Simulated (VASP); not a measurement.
# ScIr (Pm-3m) in VASP: notebook

The runs below take ScIr through relaxation of the atoms, with r2SCAN.

All numbers are computed with VASP 6.6.1; they aren't measurements. Logs are shortened: lines on timing, memory, paths and dates and some standing lists are left out, and cuts for length are marked.

## 1. The cell of the first run

It takes space group Pm-3m (No. 221, cubic). Conventional cell: a = 3.256 Å, b = 3.256 Å, c = 3.256 Å, α = 90.00°, β = 90.00°, γ = 90.00°. Sc (site symmetry m-3m) has 8 Ir at 2.82 Å and 6 Sc at 3.26 Å within 3.7 Å. Within 3.7 Å of Ir (site symmetry m-3m) lie 8 Sc at 2.82 Å and 6 Ir at 3.26 Å.

## 2. Relaxation of the atoms, r2SCAN

The input, POSCAR:

```
ScIr
1.0
    3.2558784900      0.0000000000      0.0000000000
    0.0000000000      3.2558784900      0.0000000000
    0.0000000000      0.0000000000      3.2558784900
Sc Ir
1 1
Direct
    0.5000000000      0.5000000000      0.5000000000
    0.0000000000      0.0000000000      0.0000000000
```

The input, INCAR.step1:

```
SYSTEM = ScIr
  PREC = Accurate
  ENCUT = 520
  ISMEAR = -1
  SIGMA = 0.1
  LREAL = .False.
  LASPH = .True.
  NELM = 80
  GGA = PE
  ALGO = Normal
  EDIFF = 1E-4
  LWAVE = .True.
  LCHARG = .False.
```

The input, INCAR.step2:

```
SYSTEM = ScIr
  PREC = Accurate
  ENCUT = 520
  EDIFF = 1E-6
  ISMEAR = -1
  SIGMA = 0.1
  LREAL = .False.
  LASPH = .True.
  NELM = 80
  ALGO = Normal
  ISIF = 2
  LWAVE = .False.
  LCHARG = .False.
  METAGGA = R2SCAN
  LMIXTAU = .True.
  IBRION = 2
  NSW = 50
  EDIFFG = -0.01
  ISTART = 1
```

The input, KPOINTS:

```
regular mesh
0
Gamma
  10 10 10
  0 0 0
```

Potentials or basis: VASP PAW PBE potentials, release 64 (Sc_sv, Ir).

Launch:

```sh
$ cat potpaw_PBE.64/Sc_sv/POTCAR potpaw_PBE.64/Ir/POTCAR > POTCAR
$ cp INCAR.step1 INCAR
$ mpirun -np 1 vasp_std > vasp.out
$ cp INCAR.step2 INCAR
$ mpirun -np 1 vasp_std > vasp.out
```

OUTCAR:

```text
SYSTEM = ScIr
   PREC = Accurate
   ENCUT = 520
   EDIFF = 1E-6
   ISMEAR = -1
   LREAL = .False.
   LASPH = .True.
   NELM = 80
   ISIF = 2
   METAGGA = R2SCAN
   IBRION = 2
   NSW = 50
   EDIFFG = -0.01
   ISTART = 1

 ion  position               nearest neighbor table
   1  0.500  0.500  0.500-   2 2.82   2 2.82   2 2.82   2 2.82   2 2.82   2 2.82   2 2.82   2 2.82

   2  0.000  0.000  0.000-   1 2.82   1 2.82   1 2.82   1 2.82   1 2.82   1 2.82   1 2.82   1 2.82

  LATTYP: Found a simple cubic cell.
 ALAT       =     3.2558784900

  Lattice vectors:

 A1 = (   3.2558784900,   0.0000000000,   0.0000000000)
 A2 = (   0.0000000000,   3.2558784900,   0.0000000000)
 A3 = (   0.0000000000,   0.0000000000,   3.2558784900)

Analysis of symmetry for initial positions (statically):
=====================================================================
 Subroutine PRICEL returns:
 Original cell was already a primitive cell.

 Routine SETGRP: Setting up the symmetry group for a
 simple cubic supercell.

 Subroutine GETGRP returns: Found 48 space group operations
 (whereof 48 operations were pure point group operations)
 out of a pool of 48 trial point group operations.

The static configuration has the point symmetry O_h .

Analysis of symmetry for dynamics (positions and initial velocities):
=====================================================================
 Subroutine PRICEL returns:
 Original cell was already a primitive cell.

 Routine SETGRP: Setting up the symmetry group for a
 simple cubic supercell.

 Subroutine GETGRP returns: Found 48 space group operations
 (whereof 48 operations were pure point group operations)
 out of a pool of 48 trial point group operations.

The dynamic configuration has the point symmetry O_h .

 Subroutine INISYM returns: Found 48 space group operations
 (whereof 48 operations are pure point group operations),
 and found     1 'primitive' translations

----------------------------------------------------------------------------------------

                                     Primitive cell

  volume of cell :      34.5147

  direct lattice vectors                    reciprocal lattice vectors
     3.255878490  0.000000000  0.000000000     0.307136769  0.000000000  0.000000000
     0.000000000  3.255878490  0.000000000     0.000000000  0.307136769  0.000000000
     0.000000000  0.000000000  3.255878490     0.000000000  0.000000000  0.307136769

  length of vectors
     3.255878490  3.255878490  3.255878490     0.307136769  0.307136769  0.307136769

  position of ions in fractional coordinates (direct lattice)
     0.500000000  0.500000000  0.500000000
     0.000000000  0.000000000  0.000000000

  ion indices of the primitive-cell ions
   primitive index   ion index
                 1           1
                 2           2

----------------------------------------------------------------------------------------

 KPOINTS: regular mesh

Automatic generation of k-mesh.
 Grid dimensions read from file:
 generate k-points for:   10   10   10

 Generating k-lattice:

  Cartesian coordinates                     Fractional coordinates (reciprocal lattice)
     0.030713677  0.000000000  0.000000000     0.100000000  0.000000000  0.000000000
     0.000000000  0.030713677  0.000000000     0.000000000  0.100000000  0.000000000
     0.000000000  0.000000000  0.030713677     0.000000000  0.000000000  0.100000000

  Length of vectors
     0.030713677  0.030713677  0.030713677

  Shift w.r.t. Gamma in fractional coordinates (k-lattice)
     0.000000000  0.000000000  0.000000000

 Subroutine IBZKPT returns following result:
 ===========================================

 Found     56 irreducible k-points:

 Following reciprocal coordinates:
            Coordinates               Weight
  0.000000  0.000000  0.000000      1.000000
  0.100000  0.000000  0.000000      6.000000
  0.200000  0.000000  0.000000      6.000000
  0.300000  0.000000  0.000000      6.000000
  0.400000  0.000000  0.000000      6.000000
  0.500000  0.000000  0.000000      3.000000
[... 16 lines left out ...]
  0.200000  0.100000  0.100000     24.000000
  0.300000  0.100000  0.100000     24.000000
 [... further k-points ...]
   k-points           NKPTS =     56   k-points in BZ     NKDIM =     56   number of bands    NBANDS=     14
   number of dos      NEDOS =    301   number of ions     NIONS =      2
   total plane-waves  NPLWV =  13824
   dimension x,y,z NGX =    24 NGY =   24 NGZ =   24
   dimension x,y,z NGXF=    48 NGYF=   48 NGZF=   48
   ions per type =               1   1
   NGX,Y,Z   is equivalent  to a cutoff of  12.25, 12.25, 12.25 a.u.
   NGXF,Y,Z  is equivalent  to a cutoff of  24.51, 24.51, 24.51 a.u.
 SYSTEM =  ScIr
   PREC   = accura    normal or accurate (medium, high low for compatibility)
   ISTART =      1    job   : 0-new  1-cont  2-samecut
   ICHARG =      0    charge: 1-file 2-atom 10-const
   ISPIN  =      1    spin polarized calculation?
   LNONCOLLINEAR =      F non collinear calculations
   LSORBIT =      F    spin-orbit coupling
   LASPH  =      T    aspherical Exc in radial PAW
   ENCUT  =  520.0 eV  38.22 Ry    6.18 a.u.   6.05  6.05  6.05*2*pi/ulx,y,z
   NELM   =     80;   NELMIN=  2; NELMDL=  0     # of ELM steps
   EDIFF  = 0.1E-05   stopping-criterion for ELM
   LREAL  =      F    real-space projection
   EDIFFG = -.1E-01   stopping-criterion for IOM
   NSW    =     50    number of steps for IOM
   IBRION =      2    ionic relax: 0-MD 1-quasi-New 2-CG
   NFREE  =      1    steps in history (QN), initial steepest desc. (CG)
   ISIF   =      2    stress and relaxation
   ISYM   =      2    0-nonsym 1-usesym 2-fastsym
   POTIM  = 0.5000    time-step for ionic-motion
   TEBEG  =    0.0;   TEEND  =   0.0 temperature during run
   PSTRESS=    0.0 pullay stress
   NELECT =      20.0000    total number of electrons
   NUPDOWN=      -1.0000    fix difference up-down
   EMIN   =  10.00;   EMAX   =-10.00  energy-range for DOS
   EFERMI =   0.00;   METHOD = LEGACY
   ISMEAR =    -1;   SIGMA  =   0.10  broadening in eV -4-tet -1-fermi 0-gaus
   EFERMI_NEDOS =   21; number of points for ismear=-14 and -15
   IALGO  =     38    algorithm
   IMIX   =      4    mixing-type and parameters
     AMIX     =   0.40;   BMIX     =  1.00
     AMIX_MAG =   1.60;   BMIX_MAG =  1.00
  volume/ion in A,a.u.               =      17.26       116.46
  Fermi-wavevector in a.u.,A,eV,Ry     =   1.364845  2.579183 25.344955  1.862802
  Thomas-Fermi vector in A             =   2.491125
   LORBIT       =      0    0 simple, 1 ext, 2 COOP (PROOUT), +10 PAW based schemes
   METAGGA = R2SCAN    functional components
   LHFCALC =     F    Hartree Fock is set to
   AEXX    =    0.0000 exact exchange contribution
   IVDW    =     0    specifies the selected vdW correction
   LEPSILON=     F    determine dielectric tensor
   LRPA    =     F    only Hartree local field effects (RPA)
 conjugate gradient relaxation of ions
 non-spin polarized calculation
  energy-cutoff  :      520.00
  volume of cell :       34.51
 maximum number of plane-waves:       952
   NGX = 13   NGY = 13   NGZ = 13

 number of electron      19.9999995 magnetization

 Free energy of the ion-electron system (eV)
  ---------------------------------------------------
  ext. energy  EPLUGINS =         0.00000000
  ---------------------------------------------------
  free energy    TOTEN  =       -65.99163362 eV

  energy without entropy =      -65.96399354  energy(sigma->0) =      -65.97781358

 E-fermi :   6.7718     XC(G=0): -13.0830

 val. band max:        6.7234925829   @ k =   0.5000   0.5000   0.2000
 cond. band min:       6.8457102280   @ k =   0.5000   0.4000   0.4000
 fundamental gap:      0.1222176451
 Fermi energy:         6.7717879458

 k-point     1 :       0.0000    0.0000    0.0000
  band No.  band energies     occupation
      1     -44.6386      2.00000
      2     -22.2029      2.00000
      3     -22.2029      2.00000
      4     -22.2029      2.00000
      5      -1.3736      2.00000
      6       1.9760      2.00000
      7       1.9760      2.00000
      8       4.8892      2.00000
      9       4.8892      2.00000
     10       4.8892      2.00000
     11       9.2586      0.00000
     12       9.2586      0.00000
     13      11.1681      0.00000
     14      11.1681      0.00000

 k-point     2 :       0.1000    0.0000    0.0000
  band No.  band energies     occupation
      1     -44.6362      2.00000
      2     -22.2284      2.00000
      3     -22.2018      2.00000
      4     -22.2018      2.00000
      5      -1.1765      2.00000
      6       2.0546      2.00000
      7       2.1068      2.00000
      8       4.8388      2.00000
      9       4.8388      2.00000
     10       4.9338      2.00000
     11       9.0864      0.00000
     12       9.2999      0.00000
     13      10.7396      0.00000
     14      10.7396      0.00000

 k-point     3 :       0.2000    0.0000    0.0000
  band No.  band energies     occupation
      1     -44.6300      2.00000
      2     -22.2944      2.00000
      3     -22.1990      2.00000
      4     -22.1990      2.00000
      5      -0.6167      2.00000
      6       2.2763      2.00000
      7       2.4670      2.00000
      8       4.7110      2.00000
      9       4.7110      2.00000
     10       5.0558      2.00000
     11       8.6257      0.00000
     12       9.3086      0.00000
     13       9.9423      0.00000
     14       9.9423      0.00000
[... 324 lines left out ...]
 k-point    23 :       0.2000    0.1000    0.1000
  band No.  band energies     occupation
      1     -44.6257      2.00000
      2     -22.2901      2.00000
      3     -22.2221      2.00000
      4     -22.2189      2.00000
      5      -0.2644      2.00000
      6       2.4791      2.00000
      7       2.6440      2.00000
      8       4.5147      2.00000
      9       4.5329      2.00000
     10       4.9941      2.00000
     11       8.8029      0.00000
     12       9.1363      0.00000
     13       9.3450      0.00000
     14       9.9378      0.00000

 k-point    24 :       0.3000    0.1000    0.1000
  band No.  band energies     occupation
      1     -44.6183      2.00000
      2     -22.3677      2.00000
      3     -22.2157      2.00000
      4     -22.2154      2.00000
      5       0.4947      2.00000
      6       2.7553      2.00000
      7       3.0951      2.00000
      8       4.3411      2.00000
      9       4.3872      2.00000
     10       4.9564      2.00000
     11       8.3663      0.00000
     12       8.6457      0.00000
     13       9.2420      0.00000
     14       9.3706      0.00000

 [... further k-points ...]
[... 5 lines left out ...]
  --------------------------------------------------------------------------------------
  -------------------------------------------------------------------------------------
  Total       -1.2499700     -1.2499700     -1.2499700     -0.0000000      0.0000000      0.0000000
  in kB      -58.0237254    -58.0237254    -58.0237254     -0.0000000      0.0000000      0.0000000
  external PRESSURE =     -58.0237254 kB  Pullay stress =       0.0000000 kB

 VOLUME and BASIS-vectors are now :
 -----------------------------------------------------------------------------
  energy-cutoff  :      520.00
  volume of cell :       34.51
      direct lattice vectors                 reciprocal lattice vectors
     3.255878490  0.000000000  0.000000000     0.307136769  0.000000000  0.000000000
     0.000000000  3.255878490  0.000000000     0.000000000  0.307136769  0.000000000
     0.000000000  0.000000000  3.255878490     0.000000000  0.000000000  0.307136769

 POSITION                                       TOTAL-FORCE (eV/Angst)
 -----------------------------------------------------------------------------------
      1.62794      1.62794      1.62794         0.000000      0.000000      0.000000
      0.00000      0.00000      0.00000         0.000000      0.000000      0.000000
 -----------------------------------------------------------------------------------
    total drift:                                0.000000      0.000000     -0.000000

  FREE ENERGIE OF THE ION-ELECTRON SYSTEM (eV)
  ---------------------------------------------------
  free  energy   TOTEN  =       -65.9916336169 eV

  energy  without entropy=      -65.9639935363  energy(sigma->0) =      -65.97781358

 reached required accuracy - stopping structural energy minimisation
```

Wall time 1.9 min (1 thread of AMD EPYC 9755, shared host); peak memory 0.14 GiB.

Results:

| Item | Value |
| --- | --- |
| Free energy | -65.9916 eV |
| Pressure after relaxing | -5.8 GPa |
| Band gap on the k mesh | zero (band 10 reaches 7.18 eV, above the bottom of band 11 at 6.62 eV) |

Final structure:
```
CELL_PARAMETERS angstrom
3.25588 0.00000 0.00000
0.00000 3.25588 0.00000
0.00000 0.00000 3.25588
ATOMIC_POSITIONS crystal
Sc 0.50000 0.50000 0.50000
Ir 0.00000 0.00000 0.00000
```

Levels at points of the mesh, in eV from the Fermi level:
```
           k point  band 8  band 9  band 10  band 11  band 12  band 13
(0.00, 0.00, 0.00)   -1.88   -1.88    -1.88     2.49     2.49     4.40
(0.50, 0.00, 0.00)   -2.37   -2.37    -1.35     0.43     0.51     1.84
(0.50, 0.50, 0.00)   -3.20   -0.20     0.38     0.71     0.71     2.96
(0.50, 0.50, 0.50)   -1.00   -1.00    -1.00    -0.12    -0.12     4.39
```

Caveat: the relaxation stopped at its first step, so nothing moved; the PAW data sets were made with another functional, which shifts forces and pressure a little; spin-orbit coupling is left out, which moves the levels of the heavy elements.

## 3. Relaxation of the atoms, r2SCAN

This run uses another cell than the first one, of 17.59 Å³/atom, 1.019 times its volume.

The input, POSCAR:

```
ScIr
1.0
    3.2766171300      0.0000000000      0.0000000000
    0.0000000000      3.2766171300      0.0000000000
    0.0000000000      0.0000000000      3.2766171300
Sc Ir
1 1
Direct
    0.5000000000      0.5000000000      0.5000000000
    0.0000000000      0.0000000000      0.0000000000
```

The input, INCAR.step1:

```
PREC     = Accurate       # precision mode
ENCUT    = 520            # plane-wave cutoff, eV
ISMEAR   = -1             # smearing method
SIGMA    = 0.1            # smearing width, eV
LREAL    = F              # projectors in reciprocal space
LASPH    = T              # aspherical terms in the spheres
NELM     = 100            # most SCF steps
GGA      = PE             # functional
ALGO     = Normal         # electronic algorithm
EDIFF    = 1E-4           # SCF threshold, eV
LWAVE    = T              # write WAVECAR
LCHARG   = F              # write CHGCAR
```

The input, INCAR.step2:

```
PREC     = Accurate       # precision mode
ENCUT    = 520            # plane-wave cutoff, eV
EDIFF    = 1E-6           # SCF threshold, eV
ISMEAR   = -1             # smearing method
SIGMA    = 0.1            # smearing width, eV
LREAL    = F              # projectors in reciprocal space
LASPH    = T              # aspherical terms in the spheres
NELM     = 100            # most SCF steps
ALGO     = Normal         # electronic algorithm
ISIF     = 2              # what is computed and relaxed
LWAVE    = F              # write WAVECAR
LCHARG   = F              # write CHGCAR
METAGGA  = R2SCAN         # meta-GGA
LMIXTAU  = T            
IBRION   = 2              # ionic algorithm
NSW      = 50             # ionic steps
EDIFFG   = -0.01          # ionic threshold
ISTART   = 1
```

The input, KPOINTS:

```
regular mesh
0
Gamma
  10 10 10
```

Potentials or basis: VASP PAW PBE potentials, release 64 (Sc_sv, Ir).

Launch:

```sh
$ cat potpaw_PBE.64/Sc_sv/POTCAR potpaw_PBE.64/Ir/POTCAR > POTCAR
$ cp INCAR.step1 INCAR
$ mpirun -np 1 vasp_std > vasp.out
$ cp INCAR.step2 INCAR
$ mpirun -np 1 vasp_std > vasp.out
```

It took 1.9 min on 1 thread of AMD EPYC 9755, shared host; peak memory 0.13 GiB.

It converged, with:

```
Free energy             : -65.9621 eV
Pressure after relaxing : -8.6 GPa
Band gap on the k mesh  : zero (band 10 reaches 6.96 eV, above the bottom of band 11 at 6.42 eV)
```

Final structure:
```cif
data_structure
_symmetry_space_group_name_H-M 'P 1'
_symmetry_Int_Tables_number 1
_cell_length_a 3.2766
_cell_length_b 3.2766
_cell_length_c 3.2766
_cell_angle_alpha 90.000
_cell_angle_beta 90.000
_cell_angle_gamma 90.000
_cell_volume 35.18
loop_
_atom_site_label
_atom_site_type_symbol
_atom_site_fract_x
_atom_site_fract_y
_atom_site_fract_z
_atom_site_occupancy
Sc1 Sc 0.50000 0.50000 0.50000 1
Ir1 Ir 0.00000 0.00000 0.00000 1
```

Levels at points of the mesh, in eV from the Fermi level:
```tsv
k point	band 8	band 9	band 10	band 11	band 12	band 13
(0.00, 0.00, 0.00)	-1.83	-1.83	-1.83	2.46	2.46	4.32
(0.50, 0.00, 0.00)	-2.31	-2.31	-1.31	0.41	0.56	1.84
(0.50, 0.50, 0.00)	-3.11	-0.19	0.38	0.70	0.70	2.93
(0.50, 0.50, 0.50)	-0.95	-0.95	-0.95	-0.11	-0.11	4.27
```

Caveat: the relaxation stopped at its first step, so nothing moved; the PAW data sets were made with another functional, which shifts forces and pressure a little; spin-orbit coupling is left out, which moves the levels of the heavy elements.
